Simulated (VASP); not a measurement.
# Cu2As (P4/nmm) in VASP: a series of runs

Cu2As is run at these levels: PBEsol; tasks: relaxation of shape and atoms at fixed volume.

Program: VASP 6.6.1. These are calculated values, not measurements. Logs are shortened: lines on timing, memory, paths and dates and some standing lists are left out, and cuts for length are marked.

## (1) The cell of the first run

Symmetry: P4/nmm, No. 129, tetragonal system. The conventional cell has a = 3.783 Å, b = 3.783 Å, c = 5.907 Å, α = 90.00°, β = 90.00°, γ = 90.00°. Within 3.4 Å of Cu (site symmetry -4m2) lie 4 As at 2.55 Å and 8 Cu at 2.58 to 2.67 Å. Cu (site symmetry 4mm) has 5 As at 2.43 to 2.68 Å and 4 Cu at 2.58 Å within 3.2 Å. Within 3.2 Å of As (site symmetry 4mm) lie 9 Cu at 2.43 to 2.68 Å.

## (2) Relaxation of shape and atoms at fixed volume, PBEsol (14.09 Å³/atom)

Input file INCAR:

```
PREC = Accurate ; ENCUT = 600
EDIFF = 1E-6 ; ISMEAR = 0
SIGMA = 0.1 ; LREAL = F
LASPH = T ; NELM = 100
ALGO = Fast ; ISIF = 4
LWAVE = F ; LCHARG = F
GGA = PS ; IBRION = 2
NSW = 50 ; EDIFFG = -0.01
```

Input file KPOINTS:

```
Automatic mesh
0
Gamma
  10 10 6
```

Input file POSCAR:

```
Cu2As
1.0
    3.7828450411      0.0000000000      0.0000000000
    0.0000000000      3.7828450411      0.0000000000
    0.0000000000      0.0000000000      5.9067454619
Cu As
4 2
Direct
    0.0000000000      0.0000000000      0.0000000000
    0.5000000000      0.5000000000      0.0000000000
    0.0000000000      0.5000000000      0.2979827099
    0.5000000000      0.0000000000      0.7020172901
    0.0000000000      0.5000000000      0.7093186455
    0.5000000000      0.0000000000      0.2906813545
```

Potentials or basis: VASP PAW PBE potentials, release 64 (Cu, As).

On the command line:

```console
$ cat potpaw_PBE.64/Cu/POTCAR potpaw_PBE.64/As/POTCAR > POTCAR
$ mpirun -np 1 vasp_std > vasp.out
```

OUTCAR:

```text
PREC = Accurate
   ENCUT = 600
   EDIFF = 1E-6
   ISMEAR = 0
   LREAL = F
   LASPH = T
   NELM = 100
   ISIF = 4
   GGA = PS
   IBRION = 2
   NSW = 50
   EDIFFG = -0.01

 ion  position               nearest neighbor table
   1  0.000  0.000  0.000-   5 2.55   6 2.55   5 2.55   6 2.55   3 2.58   3 2.58   4 2.58   4 2.58
                             2 2.67   2 2.67   2 2.67   2 2.67
   2  0.500  0.500  0.000-   5 2.55   6 2.55   6 2.55   5 2.55   4 2.58   3 2.58   3 2.58   4 2.58
                             1 2.67   1 2.67   1 2.67   1 2.67
   3  0.000  0.500  0.298-   5 2.43   2 2.58   1 2.58   1 2.58   2 2.58   6 2.68   6 2.68   6 2.68
                             6 2.68
   4  0.500  0.000  0.702-   6 2.43   2 2.58   1 2.58   2 2.58   1 2.58   5 2.68   5 2.68   5 2.68
                             5 2.68
   5  0.000  0.500  0.709-   3 2.43   2 2.55   1 2.55   1 2.55   2 2.55   4 2.68   4 2.68   4 2.68
                             4 2.68
   6  0.500  0.000  0.291-   4 2.43   2 2.55   1 2.55   2 2.55   1 2.55   3 2.68   3 2.68   3 2.68
                             3 2.68

  LATTYP: Found a simple tetragonal cell.
 ALAT       =     3.7828450411
 C/A-ratio  =     1.5614558349

  Lattice vectors:

 A1 = (   3.7828450411,   0.0000000000,   0.0000000000)
 A2 = (   0.0000000000,   3.7828450411,   0.0000000000)
 A3 = (   0.0000000000,   0.0000000000,   5.9067454619)

Analysis of symmetry for initial positions (statically):
=====================================================================
 Subroutine PRICEL returns:
 Original cell was already a primitive cell.

 Routine SETGRP: Setting up the symmetry group for a
 simple tetragonal supercell.

 Subroutine GETGRP returns: Found 16 space group operations
 (whereof  8 operations were pure point group operations)
 out of a pool of 16 trial point group operations.

The static configuration has the point symmetry D_2d.
 The point group associated with its full space group is D_4h.

Analysis of symmetry for dynamics (positions and initial velocities):
=====================================================================
 Subroutine PRICEL returns:
 Original cell was already a primitive cell.

 Routine SETGRP: Setting up the symmetry group for a
 simple tetragonal supercell.

 Subroutine GETGRP returns: Found 16 space group operations
 (whereof  8 operations were pure point group operations)
 out of a pool of 16 trial point group operations.

The dynamic configuration has the point symmetry D_2d.
 The point group associated with its full space group is D_4h.

 Subroutine INISYM returns: Found 16 space group operations
 (whereof  8 operations are pure point group operations),
 and found     1 'primitive' translations

----------------------------------------------------------------------------------------

                                     Primitive cell

  volume of cell :      84.5250

  direct lattice vectors                    reciprocal lattice vectors
     3.782845041  0.000000000  0.000000000     0.264351299  0.000000000  0.000000000
     0.000000000  3.782845041  0.000000000     0.000000000  0.264351299  0.000000000
     0.000000000  0.000000000  5.906745462     0.000000000  0.000000000  0.169297967

  length of vectors
     3.782845041  3.782845041  5.906745462     0.264351299  0.264351299  0.169297967

  position of ions in fractional coordinates (direct lattice)
     0.000000000  0.000000000  0.000000000
     0.500000000  0.500000000  0.000000000
     0.000000000  0.500000000  0.297982710
     0.500000000  0.000000000  0.702017290
     0.000000000  0.500000000  0.709318645
     0.500000000  0.000000000  0.290681355

  ion indices of the primitive-cell ions
   primitive index   ion index
                 1           1
                 2           2
                 3           3
                 4           4
                 5           5
                 6           6

----------------------------------------------------------------------------------------

 KPOINTS: Automatic mesh

Automatic generation of k-mesh.
 Grid dimensions read from file:
 generate k-points for:   10   10    6

 Generating k-lattice:

  Cartesian coordinates                     Fractional coordinates (reciprocal lattice)
     0.026435130  0.000000000  0.000000000     0.100000000  0.000000000  0.000000000
     0.000000000  0.026435130  0.000000000     0.000000000  0.100000000  0.000000000
     0.000000000  0.000000000  0.028216328     0.000000000  0.000000000  0.166666667

  Length of vectors
     0.026435130  0.026435130  0.028216328

  Shift w.r.t. Gamma in fractional coordinates (k-lattice)
     0.000000000  0.000000000  0.000000000

 Subroutine IBZKPT returns following result:
 ===========================================

 Found     84 irreducible k-points:

 Following reciprocal coordinates:
            Coordinates               Weight
  0.000000  0.000000  0.000000      1.000000
  0.100000  0.000000  0.000000      4.000000
  0.200000  0.000000  0.000000      4.000000
  0.300000  0.000000  0.000000      4.000000
  0.400000  0.000000  0.000000      4.000000
  0.500000  0.000000  0.000000      2.000000
[... 16 lines left out ...]
  0.100000  0.000000  0.166667      8.000000
  0.200000  0.000000  0.166667      8.000000
 [... further k-points ...]
   k-points           NKPTS =     84   k-points in BZ     NKDIM =     84   number of bands    NBANDS=     32
   number of dos      NEDOS =    301   number of ions     NIONS =      6
   total plane-waves  NPLWV =  43200
   dimension x,y,z NGX =    30 NGY =   30 NGZ =   48
   dimension x,y,z NGXF=    60 NGYF=   60 NGZF=   96
   ions per type =               4   2
   NGX,Y,Z   is equivalent  to a cutoff of  13.18, 13.18, 13.51 a.u.
   NGXF,Y,Z  is equivalent  to a cutoff of  26.37, 26.37, 27.02 a.u.
 SYSTEM =  unknown system
   PREC   = accura    normal or accurate (medium, high low for compatibility)
   ISTART =      0    job   : 0-new  1-cont  2-samecut
   ICHARG =      2    charge: 1-file 2-atom 10-const
   ISPIN  =      1    spin polarized calculation?
   LNONCOLLINEAR =      F non collinear calculations
   LSORBIT =      F    spin-orbit coupling
   LASPH  =      T    aspherical Exc in radial PAW
   ENCUT  =  600.0 eV  44.10 Ry    6.64 a.u.   7.56  7.56 11.80*2*pi/ulx,y,z
   NELM   =    100;   NELMIN=  2; NELMDL= -5     # of ELM steps
   EDIFF  = 0.1E-05   stopping-criterion for ELM
   LREAL  =      F    real-space projection
   EDIFFG = -.1E-01   stopping-criterion for IOM
   NSW    =     50    number of steps for IOM
   IBRION =      2    ionic relax: 0-MD 1-quasi-New 2-CG
   NFREE  =      1    steps in history (QN), initial steepest desc. (CG)
   ISIF   =      4    stress and relaxation
   ISYM   =      2    0-nonsym 1-usesym 2-fastsym
   POTIM  = 0.5000    time-step for ionic-motion
   TEBEG  =    0.0;   TEEND  =   0.0 temperature during run
   PSTRESS=    0.0 pullay stress
   NELECT =      54.0000    total number of electrons
   NUPDOWN=      -1.0000    fix difference up-down
   EMIN   =  10.00;   EMAX   =-10.00  energy-range for DOS
   EFERMI =   0.00;   METHOD = LEGACY
   ISMEAR =     0;   SIGMA  =   0.10  broadening in eV -4-tet -1-fermi 0-gaus
   EFERMI_NEDOS =   21; number of points for ismear=-14 and -15
   IALGO  =     68    algorithm
   IMIX   =      4    mixing-type and parameters
     AMIX     =   0.40;   BMIX     =  1.00
     AMIX_MAG =   1.60;   BMIX_MAG =  1.00
  volume/ion in A,a.u.               =      14.09        95.07
  Fermi-wavevector in a.u.,A,eV,Ry     =   1.409974  2.664464 27.048728  1.988025
  Thomas-Fermi vector in A             =   2.531975
   LORBIT       =      0    0 simple, 1 ext, 2 COOP (PROOUT), +10 PAW based schemes
   GGA     = PS    functional components
   LHFCALC =     F    Hartree Fock is set to
   AEXX    =    0.0000 exact exchange contribution
   IVDW    =     0    specifies the selected vdW correction
   LEPSILON=     F    determine dielectric tensor
   LRPA    =     F    only Hartree local field effects (RPA)
 conjugate gradient relaxation of ions
 non-spin polarized calculation
 RMM-DIIS sequential band-by-band and
 Gauss-broadening in eV      SIGMA  =   0.10
  energy-cutoff  :      600.00
  volume of cell :       84.53
 maximum number of plane-waves:      2856
   NGX = 15   NGY = 15   NGZ = 23

--------------------------------------- Ionic step        1  -------------------------------------------

 number of electron      54.0000000 magnetization

 Free energy of the ion-electron system (eV)
  ---------------------------------------------------
  ext. energy  EPLUGINS =         0.00000000
  ---------------------------------------------------
  free energy    TOTEN  =       -27.44806384 eV

  energy without entropy =      -27.44052664  energy(sigma->0) =      -27.44429524

------------------------ aborting loop because EDIFF is reached ----------------------------------------

  FORCE on cell =-STRESS in cart. coord.  units (eV):
  Direction    XX          YY          ZZ          XY          YZ          ZX
  --------------------------------------------------------------------------------------
  -------------------------------------------------------------------------------------
  Total       -1.6164673     -1.6164673     -1.7451272      0.0000000      0.0000000      0.0000000
  in kB      -30.6402395    -30.6402395    -33.0789955      0.0000000      0.0000000      0.0000000
  external PRESSURE =     -31.4531582 kB  Pullay stress =       0.0000000 kB
[... 145 lines left out ...]
  energy  without entropy=      -27.4409943060  energy(sigma->0) =      -27.44498156

--------------------------------------- Ionic step        5  -------------------------------------------

 number of electron      53.9999992 magnetization

 Free energy of the ion-electron system (eV)
  ---------------------------------------------------
  ext. energy  EPLUGINS =         0.00000000
  ---------------------------------------------------
  free energy    TOTEN  =       -27.44907192 eV

  energy without entropy =      -27.44107199  energy(sigma->0) =      -27.44507195

 E-fermi :   7.1694     XC(G=0): -11.9717

 val. band max:        7.1609154489   @ k =   0.3000   0.0000   0.3333
 cond. band min:       7.1922587817   @ k =   0.5000   0.2000   0.5000
 fundamental gap:      0.0313433328
 Fermi energy:         7.1694427522

 k-point     1 :       0.0000    0.0000    0.0000
  band No.  band energies     occupation
      1      -6.1878      2.00000
      2      -4.2300      2.00000
      3       0.2085      2.00000
      4       2.2896      2.00000
      5       2.4916      2.00000
      6       2.4916      2.00000
[... 829 lines left out ...]
     31      11.8440      0.00000
     32      12.7205      0.00000

 [... further k-points ...]

------------------------ aborting loop because EDIFF is reached ----------------------------------------

  FORCE on cell =-STRESS in cart. coord.  units (eV):
  Direction    XX          YY          ZZ          XY          YZ          ZX
  --------------------------------------------------------------------------------------
  -------------------------------------------------------------------------------------
  Total       -1.5916891     -1.5916891     -1.6385843      0.0000000      0.0000000      0.0000000
  in kB      -30.1705673    -30.1705673    -31.0594687      0.0000000      0.0000000      0.0000000
  external PRESSURE =     -30.4668678 kB  Pullay stress =       0.0000000 kB
[... 21 lines left out ...]
  FREE ENERGIE OF THE ION-ELECTRON SYSTEM (eV)
  ---------------------------------------------------
  free  energy   TOTEN  =       -27.4490719178 eV

  energy  without entropy=      -27.4410719863  energy(sigma->0) =      -27.44507195

 reached required accuracy - stopping structural energy minimisation
```

Run time: 18 min. Hardware: 1 thread of Intel Xeon 8259CL, shared host; peak memory 0.38 GiB.

What came out:

| Property | Result |
| --- | --- |
| Free energy | -27.4491 eV |
| Energy gained by relaxing | 0.2 meV/atom |
| Ionic steps | 5 |
| Pressure after relaxing | -3.0 GPa |
| Largest force after relaxing | 0.004 eV/Å |
| Band gap on the k mesh | zero (bands 27 and 28 overlap by 3.38 eV) |

Forces in eV/Å, atoms in the order of the input:
```
Cu   0.000  0.000  0.000
Cu   0.000  0.000  0.000
Cu   0.000  0.000  0.004
Cu   0.000  0.000 -0.004
As   0.000  0.000  0.000
As   0.000  0.000  0.000
```

Stress tensor (GPa, compression positive):
```
-3.02  0.00  0.00
 0.00 -3.02  0.00
 0.00  0.00 -3.11
```

Step by step:
```
step  energy change (eV)  largest force (eV/Å)  pressure (GPa)  volume (Å³)
   1              0.0000                0.0872           -3.15        84.53
   2             -0.0007                0.0407           -3.03        84.53
   3             -0.0009                0.0142           -3.02        84.53
   4             -0.0009                0.0181           -3.02        84.53
   5             -0.0010                0.0038           -3.05        84.53
```

Final structure:
```
Cu As
1.0
     3.78739    0.00000    0.00000
     0.00000    3.78739    0.00000
     0.00000    0.00000    5.89258
Cu As
4 2
Direct
  0.00000 0.00000 0.00000
  0.50000 0.50000 0.00000
  0.00000 0.50000 0.29768
  0.50000 0.00000 0.70232
  0.00000 0.50000 0.71082
  0.50000 0.00000 0.28918
```

Levels at points of the mesh, in eV from the Fermi level:
```
           k point  band 24  band 25  band 26  band 27  band 28  band 29  band 30  band 31
(0.00, 0.00, 0.00)    -2.31    -2.22    -0.83     0.76     0.94     0.94     2.57     4.06
(0.50, 0.00, 0.00)    -1.99    -1.56    -1.56     1.01     1.01     3.34     3.34     5.15
(0.50, 0.50, 0.00)    -2.24    -1.99    -1.99    -1.97    -1.97     0.10     0.10     2.95
(0.00, 0.00, 0.50)    -1.48    -0.89    -0.89    -0.18    -0.18     1.96     2.53     4.13
(0.50, 0.00, 0.50)    -2.30     0.52     0.52     1.41     1.41     1.46     1.46     4.15
(0.50, 0.50, 0.50)    -2.40    -2.28    -2.28    -1.64    -1.64     3.19     3.19     4.40
```

Caveat: the PAW data sets were made with another functional, which shifts forces and pressure a little.

## (3) Relaxation of shape and atoms at fixed volume, PBEsol (14.50 Å³/atom)

This run uses another cell than the first one, of 14.50 Å³/atom.

Input file INCAR:

```
ALGO = Fast
EDIFF = 1E-6
EDIFFG = -0.01
ENCUT = 600
GGA = PS
IBRION = 2
ISIF = 4
ISMEAR = 0
LASPH = T
LCHARG = F
LREAL = F
LWAVE = F
NELM = 60
NSW = 50
PREC = Accurate
SIGMA = 0.1
```

Input file KPOINTS:

```
k-points
0
Gamma
  10 10 6
```

Input file POSCAR:

```
Cu2As
1.0
    3.8279497425      0.0000000000      0.0000000000
    0.0000000000      3.8279497425      0.0000000000
    0.0000000000      0.0000000000      5.9363779757
Cu As
4 2
Direct
    0.0000000000      0.0000000000      0.0000000000
    0.5000000000      0.5000000000      0.0000000000
    0.0000000000      0.5000000000      0.2974395035
    0.5000000000      0.0000000000      0.7025604965
    0.0000000000      0.5000000000      0.7110692218
    0.5000000000      0.0000000000      0.2889307782
```

Potentials or basis: VASP PAW PBE potentials, release 64 (Cu, As).

On the command line:

```console
$ cat potpaw_PBE.64/Cu/POTCAR potpaw_PBE.64/As/POTCAR > POTCAR
$ mpirun -np 1 vasp_std > vasp.out
```

Wall time 13 min (1 thread of Intel Xeon 8259CL, shared host); peak memory 0.4 GiB.

The run converged. Its results:

* Free energy: -27.3809 eV
* Energy gained by relaxing: 0.2 meV/atom
* Ionic steps: 5
* Pressure after relaxing: -6.0 GPa
* Band gap on the k mesh: zero (bands 27 and 28 overlap by 3.25 eV)

Forces in eV/Å, atoms in the order of the input:
```
Cu   0.000  0.000  0.000
Cu   0.000  0.000  0.000
Cu   0.000  0.000  0.002
Cu   0.000  0.000 -0.002
As   0.000  0.000 -0.001
As   0.000  0.000  0.001
```

Stress tensor (GPa, compression positive):
```
-5.94  0.00  0.00
 0.00 -5.94  0.00
 0.00  0.00 -6.03
```

Step by step:
```tsv
step	energy change (eV)	largest force (eV/Å)	pressure (GPa)	volume (Å³)
1	0.0000	0.0799	-6.02	86.99
2	-0.0006	0.0406	-5.96	86.99
3	-0.0008	0.0091	-5.95	86.99
4	-0.0008	0.0140	-5.94	86.99
5	-0.0009	0.0022	-5.97	86.99
```

Final structure:
```yaml
crystal:
  lattice:
    - [3.83208, 0.00000, 0.00000]
    - [0.00000, 3.83208, 0.00000]
    - [0.00000, 0.00000, 5.92358]
  atoms:
    - { symbol: Cu, position: [0.00000, 0.00000, 0.00000] }
    - { symbol: Cu, position: [0.50000, 0.50000, 0.00000] }
    - { symbol: Cu, position: [0.00000, 0.50000, 0.29708] }
    - { symbol: Cu, position: [0.50000, 0.00000, 0.70292] }
    - { symbol: As, position: [0.00000, 0.50000, 0.71255] }
    - { symbol: As, position: [0.50000, 0.00000, 0.28745] }
```

Levels at points of the mesh, in eV from the Fermi level:
| k point | band 25 | band 26 | band 27 | band 28 | band 29 | band 30 |
| --- | --- | --- | --- | --- | --- | --- |
| (0.00, 0.00, 0.00) | -2.19 | -0.85 | 0.61 | 0.92 | 0.92 | 2.46 |
| (0.50, 0.00, 0.00) | -1.50 | -1.50 | 0.96 | 0.96 | 3.27 | 3.27 |
| (0.50, 0.50, 0.00) | -1.94 | -1.94 | -1.90 | -1.90 | 0.10 | 0.10 |
| (0.00, 0.00, 0.50) | -0.87 | -0.87 | -0.14 | -0.14 | 1.82 | 2.53 |
| (0.50, 0.00, 0.50) | 0.53 | 0.53 | 1.34 | 1.34 | 1.46 | 1.46 |
| (0.50, 0.50, 0.50) | -2.21 | -2.21 | -1.61 | -1.61 | 3.17 | 3.17 |

Caveat: the PAW data sets were made with another functional, which shifts forces and pressure a little.

The gap in the log of VASP goes by the Fermi energy; the results here count the filled bands.